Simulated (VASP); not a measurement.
# Si (I4_1/amd) in VASP: further runs, part 2 of 2

VASP 6.6.1.

### Step 4. Single point, PBE

This run uses another cell than the first one, of 16.44 Å³/atom.

The input, INCAR:

```
SYSTEM = Si
PREC = Accurate
ENCUT = 520
EDIFF = 1E-6
ISMEAR = 1
SIGMA = 0.15
LREAL = .False.
LASPH = .True.
NELM = 80
ALGO = Normal
ISIF = 2
LWAVE = .False.
LCHARG = .False.
GGA = PE
NBANDS = 11
```

The input, KPOINTS:

```
Automatic mesh
0
Gamma
  12 12 12
  0 0 0
```

The input, POSCAR:

```
Si
1.0
   -2.4479201619      2.4479201619      1.3721738277
    2.4479201619     -2.4479201619      1.3721738277
    2.4479201619      2.4479201619     -1.3721738277
Si
2
Direct
    0.2500000000      0.7500000000      0.5000000000
    0.5000000000      0.5000000000      0.0000000000
```

Potentials or basis: VASP PAW PBE potentials, release 64 (Si).

Launch:

```console
$ cat potpaw_PBE.64/Si/POTCAR > POTCAR
$ mpirun -np 1 vasp_std > vasp.out
```

OUTCAR:

```text
SYSTEM = Si
   PREC = Accurate
   ENCUT = 520
   EDIFF = 1E-6
   ISMEAR = 1
   LREAL = .False.
   LASPH = .True.
   NELM = 80
   ISIF = 2
   GGA = PE

 ion  position               nearest neighbor table
   1  0.250  0.750  0.500-   2 2.54   2 2.54   2 2.54   2 2.54
   2  0.500  0.500  0.000-   1 2.54   1 2.54   1 2.54   1 2.54

  LATTYP: Found a body centered tetragonal cell.
 ALAT       =     4.8958403238
 C/A-ratio  =     0.5605468058

  Lattice vectors:

 A1 = (  -2.4479201619,   2.4479201619,   1.3721738277)
 A2 = (   2.4479201619,  -2.4479201619,   1.3721738277)
 A3 = (   2.4479201619,   2.4479201619,  -1.3721738277)

Analysis of symmetry for initial positions (statically):
=====================================================================
 Subroutine PRICEL returns:
 Original cell was already a primitive cell.

 Routine SETGRP: Setting up the symmetry group for a
 body centered tetragonal supercell.

 Subroutine GETGRP returns: Found 16 space group operations
 (whereof  8 operations were pure point group operations)
 out of a pool of 16 trial point group operations.

The static configuration has the point symmetry D_2d.
 The point group associated with its full space group is D_4h.

Analysis of symmetry for dynamics (positions and initial velocities):
=====================================================================
 Subroutine PRICEL returns:
 Original cell was already a primitive cell.

 Routine SETGRP: Setting up the symmetry group for a
 body centered tetragonal supercell.

 Subroutine GETGRP returns: Found 16 space group operations
 (whereof  8 operations were pure point group operations)
 out of a pool of 16 trial point group operations.

The dynamic configuration has the point symmetry D_2d.
 The point group associated with its full space group is D_4h.

 Subroutine INISYM returns: Found 16 space group operations
 (whereof  8 operations are pure point group operations),
 and found     1 'primitive' translations

----------------------------------------------------------------------------------------

                                     Primitive cell

  volume of cell :      32.8900

  direct lattice vectors                    reciprocal lattice vectors
    -2.447920162  2.447920162  1.372173828     0.000000000  0.204255028  0.364385321
     2.447920162 -2.447920162  1.372173828     0.204255028  0.000000000  0.364385321
     2.447920162  2.447920162 -1.372173828     0.204255028  0.204255028  0.000000000

  length of vectors
     3.723907525  3.723907525  3.723907525     0.417728115  0.417728115  0.288860230

  position of ions in fractional coordinates (direct lattice)
     0.250000000  0.750000000  0.500000000
     0.500000000  0.500000000  0.000000000

  ion indices of the primitive-cell ions
   primitive index   ion index
                 1           1
                 2           2

----------------------------------------------------------------------------------------

 KPOINTS: Automatic mesh

Automatic generation of k-mesh.
 Grid dimensions read from file:
 generate k-points for:   12   12   12

 Generating k-lattice:
[... 23 lines left out ...]
  0.333333  0.000000  0.000000      8.000000
  0.416667 -0.000000  0.000000      8.000000
[... 16 lines left out ...]
  0.500000  0.166667  0.000000     16.000000
 -0.416667  0.166667  0.000000     16.000000
 [... further k-points ...]
   k-points           NKPTS =    163   k-points in BZ     NKDIM =    163   number of bands    NBANDS=     11
   number of dos      NEDOS =    301   number of ions     NIONS =      2
   total plane-waves  NPLWV =  21952
   dimension x,y,z NGX =    28 NGY =   28 NGZ =   28
   dimension x,y,z NGXF=    56 NGYF=   56 NGZF=   56
   ions per type =               2
   NGX,Y,Z   is equivalent  to a cutoff of  12.50, 12.50, 12.50 a.u.
   NGXF,Y,Z  is equivalent  to a cutoff of  25.00, 25.00, 25.00 a.u.
 SYSTEM =  Si
   PREC   = accura    normal or accurate (medium, high low for compatibility)
   ISTART =      0    job   : 0-new  1-cont  2-samecut
   ICHARG =      2    charge: 1-file 2-atom 10-const
   ISPIN  =      1    spin polarized calculation?
   LNONCOLLINEAR =      F non collinear calculations
   LSORBIT =      F    spin-orbit coupling
   LASPH  =      T    aspherical Exc in radial PAW
   ENCUT  =  520.0 eV  38.22 Ry    6.18 a.u.   6.92  6.92  6.92*2*pi/ulx,y,z
   NELM   =     80;   NELMIN=  2; NELMDL= -5     # of ELM steps
   EDIFF  = 0.1E-05   stopping-criterion for ELM
   LREAL  =      F    real-space projection
   EDIFFG = 0.1E-04   stopping-criterion for IOM
   NSW    =      0    number of steps for IOM
   IBRION =     -1    ionic relax: 0-MD 1-quasi-New 2-CG
   NFREE  =      0    steps in history (QN), initial steepest desc. (CG)
   ISIF   =      2    stress and relaxation
   ISYM   =      2    0-nonsym 1-usesym 2-fastsym
   POTIM  = 0.5000    time-step for ionic-motion
   TEBEG  =    0.0;   TEEND  =   0.0 temperature during run
   PSTRESS=    0.0 pullay stress
   NELECT =       8.0000    total number of electrons
   NUPDOWN=      -1.0000    fix difference up-down
   EMIN   =  10.00;   EMAX   =-10.00  energy-range for DOS
   EFERMI =   0.00;   METHOD = LEGACY
   ISMEAR =     1;   SIGMA  =   0.15  broadening in eV -4-tet -1-fermi 0-gaus
   EFERMI_NEDOS =   21; number of points for ismear=-14 and -15
   IALGO  =     38    algorithm
   IMIX   =      4    mixing-type and parameters
     AMIX     =   0.40;   BMIX     =  1.00
     AMIX_MAG =   1.60;   BMIX_MAG =  1.00
  volume/ion in A,a.u.               =      16.44       110.98
  Fermi-wavevector in a.u.,A,eV,Ry     =   1.021920  1.931149 14.208846  1.044321
  Thomas-Fermi vector in A             =   2.155571
   LORBIT       =      0    0 simple, 1 ext, 2 COOP (PROOUT), +10 PAW based schemes
   GGA     = PE    functional components
   LHFCALC =     F    Hartree Fock is set to
   AEXX    =    0.0000 exact exchange contribution
   IVDW    =     0    specifies the selected vdW correction
   LEPSILON=     F    determine dielectric tensor
   LRPA    =     F    only Hartree local field effects (RPA)
 non-spin polarized calculation
 Methfessel and Paxton  Order N= 1 SIGMA  =   0.15
  energy-cutoff  :      520.00
  volume of cell :       32.89
 maximum number of plane-waves:       902
   NGX = 13   NGY = 13   NGZ = 13

 number of electron       8.0000000 magnetization

 Free energy of the ion-electron system (eV)
  ---------------------------------------------------
  ext. energy  EPLUGINS =         0.00000000
  ---------------------------------------------------
  free energy    TOTEN  =       -10.21938399 eV

  energy without entropy =      -10.21879117  energy(sigma->0) =      -10.21918638

 E-fermi :   8.2860     XC(G=0): -10.6018

 val. band max:        8.2828094280   @ k =   0.3333   0.0833   0.0833
 cond. band min:       8.3122237656   @ k =  -0.4167  -0.4167   0.3333
 fundamental gap:      0.0294143376
 Fermi energy:         8.2859590351

 k-point     1 :       0.0000    0.0000    0.0000
  band No.  band energies     occupation
      1      -4.8727      2.00000
      2       5.9656      2.00000
      3       5.9656      2.00000
      4       6.1214      2.00000
      5      10.1555     -0.00000
      6      15.3419      0.00000
      7      16.4890      0.00000
      8      16.5761      0.00000
      9      16.5761      0.00000
     10      18.2407      0.00000
     11      18.2959      0.00000
[... 309 lines left out ...]
 k-point    24 :      -0.4167    0.1667    0.0000
  band No.  band energies     occupation
      1      -2.5027      2.00000
      2       2.2348      2.00000
      3       6.1029      2.00000
      4       7.7724      2.00001
      5       9.9865     -0.00000
      6      11.7593      0.00000
      7      12.0510      0.00000
      8      14.4708      0.00000
      9      16.1872      0.00000
     10      17.6131      0.00000
     11      18.4906      0.00000

 [... further k-points ...]

------------------------ aborting loop because EDIFF is reached ----------------------------------------

  FORCE on cell =-STRESS in cart. coord.  units (eV):
  Direction    XX          YY          ZZ          XY          YZ          ZX
  --------------------------------------------------------------------------------------
  -------------------------------------------------------------------------------------
  Total       -1.1435276     -1.1435276     -1.5405621      0.0000000      0.0000000      0.0000000
  in kB      -55.7049295    -55.7049295    -75.0457612      0.0000000      0.0000000      0.0000000
  external PRESSURE =     -62.1518734 kB  Pullay stress =       0.0000000 kB

 VOLUME and BASIS-vectors are now :
 -----------------------------------------------------------------------------
  energy-cutoff  :      520.00
  volume of cell :       32.89
      direct lattice vectors                 reciprocal lattice vectors
    -2.447920162  2.447920162  1.372173828     0.000000000  0.204255028  0.364385321
     2.447920162 -2.447920162  1.372173828     0.204255028  0.000000000  0.364385321
     2.447920162  2.447920162 -1.372173828     0.204255028  0.204255028  0.000000000

 POSITION                                       TOTAL-FORCE (eV/Angst)
 -----------------------------------------------------------------------------------
      2.44792      0.00000      0.68609        -0.000000      0.000000      0.000000
      0.00000      0.00000      1.37217         0.000000     -0.000000     -0.000000
 -----------------------------------------------------------------------------------
    total drift:                                0.000000      0.000000      0.000000

  FREE ENERGIE OF THE ION-ELECTRON SYSTEM (eV)
  ---------------------------------------------------
  free  energy   TOTEN  =       -10.2193839936 eV

  energy  without entropy=      -10.2187911651  energy(sigma->0) =      -10.21918638
```

OSZICAR:

```text
N       E                     dE             d eps       ncg     rms          rms(c)
DAV:   1     0.501858420303E+01    0.50186E+01   -0.33389E+03  3586   0.603E+02
DAV:   2    -0.984463647810E+01   -0.14863E+02   -0.14273E+02  4694   0.807E+01
DAV:   3    -0.102297864998E+02   -0.38515E+00   -0.38363E+00  4740   0.109E+01
DAV:   4    -0.102314954029E+02   -0.17089E-02   -0.17087E-02  4279   0.906E-01
DAV:   5    -0.102315045975E+02   -0.91946E-05   -0.91937E-05  4459   0.615E-02    0.360E+00
DAV:   6    -0.102241583978E+02    0.73462E-02   -0.46018E-03  4117   0.336E-01    0.208E+00
DAV:   7    -0.102193664910E+02    0.47919E-02   -0.10638E-02  3976   0.530E-01    0.217E-01
DAV:   8    -0.102193939611E+02   -0.27470E-04   -0.56181E-04  4336   0.141E-01    0.542E-02
DAV:   9    -0.102193844984E+02    0.94627E-05   -0.21298E-05  4412   0.253E-02    0.161E-02
DAV:  10    -0.102193839936E+02    0.50479E-06   -0.20130E-06  3741   0.848E-03
   1 F= -.10219384E+02 E0= -.10219186E+02  d E =-.592828E-03
```

Wall time 58 s (1 thread of Intel Xeon 8259CL, shared host); peak memory 0.18 GiB.

What came out:

```
Free energy            : -10.2194 eV
Pressure               : -6.2 GPa
Band gap on the k mesh : zero (bands 4 and 5 overlap by 6.10 eV)
```

Caveat: the cell stands under tension.

### Step 5. Overview

| cell | gap on the mesh (eV) | pressure (GPa) |
| --- | --- | --- |
| a = 3.667 Å, angles 97.8, 97.8, 136.8°, 2 atoms | none | -2.1 |
| a = 3.695 Å, angles 97.8, 97.8, 136.8°, 2 atoms | none | -4.3 |
| a = 3.724 Å, angles 97.8, 97.8, 136.8°, 2 atoms | none | -6.2 |

Alike in all rows: task single point; level PBE; potentials or basis VASP PAW PBE potentials, release 64 (Si); no spin polarisation; k mesh 12 × 12 × 12; cutoff (eV) 520; smearing methfessel-paxton 0.15 eV.

Caveats: the cell stands under tension (at least some runs).

Absolute energies hang on the potentials; compare differences alone.
